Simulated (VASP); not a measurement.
A run of VASP 6.6.1 is set up as follows.

INCAR

```
SYSTEM = Nb2CS2
PREC = Accurate ; ENCUT = 520
EDIFF = 1E-6 ; ISMEAR = -1
SIGMA = 0.05 ; LREAL = .FALSE.
LASPH = .TRUE. ; NELM = 80
ALGO = Normal ; ISIF = 2
LWAVE = .FALSE. ; LCHARG = .TRUE.
LDIPOL = .TRUE. ; IDIPOL = 3
DIPOL = 0.5 0.5 0.500 ; GGA = RE
LELF = .TRUE. ; LVHAR = .TRUE.
LVACPOTAV = .TRUE.
```

File KPOINTS:

```
regular mesh
0
G
  7 7 1
  0 0 0
```

POSCAR

```
Nb2CS2
1.0
    3.2739968944      0.0000000000      0.0000000000
   -1.6369984472      2.8353644825      0.0000000000
    0.0000000000      0.0000000000     28.7510946000
S Nb C
4 4 2
Direct
    0.0000000000      0.0000000000      0.2608596335
    0.3333333333      0.6666666667      0.4439053461
    0.6666666666      0.3333333333      0.5560946539
    0.0000000000      0.0000000000      0.7391403665
    0.3333333333      0.6666666667      0.3163638173
    0.0000000000      0.0000000000      0.3884011623
    0.0000000000      0.0000000000      0.6115988377
    0.6666666666      0.3333333333      0.6836361827
    0.6666666667      0.3333333333      0.3523824898
    0.3333333333      0.6666666667      0.6476175102
```

Potentials or basis: VASP PAW PBE potentials, release 64 (S, Nb_sv, C).

The run is started by

```console
$ cat potpaw_PBE.64/S/POTCAR potpaw_PBE.64/Nb_sv/POTCAR potpaw_PBE.64/C/POTCAR > POTCAR
$ mpirun -np 1 vasp_std > vasp.out
```

Task: Estimate the work function of the upper face.

Result: 5.75 eV.

Task: Predict the work function of the lower face.

Result: 5.75 eV.

Task: What does it give for the largest force?

Result: 3.624 eV/Å.

Forces in eV/Å, atoms in the order of the input:
```
S    0.000  0.000 -1.155
S    0.000  0.000  0.993
S    0.000  0.000 -0.993
S    0.000  0.000  1.155
Nb   0.000  0.000 -3.612
Nb   0.000  0.000  3.624
Nb   0.000  0.000 -3.624
Nb   0.000  0.000  3.612
C    0.000  0.000 -0.019
C    0.000  0.000  0.019
```

Caveat: the PAW data sets were made with another functional, which shifts forces and pressure a little.

Run time: the VASP run behind this took 2.5 min of wall time on one MPI rank of AMD EPYC 9R45 (Zen 5). The host was shared with other jobs.
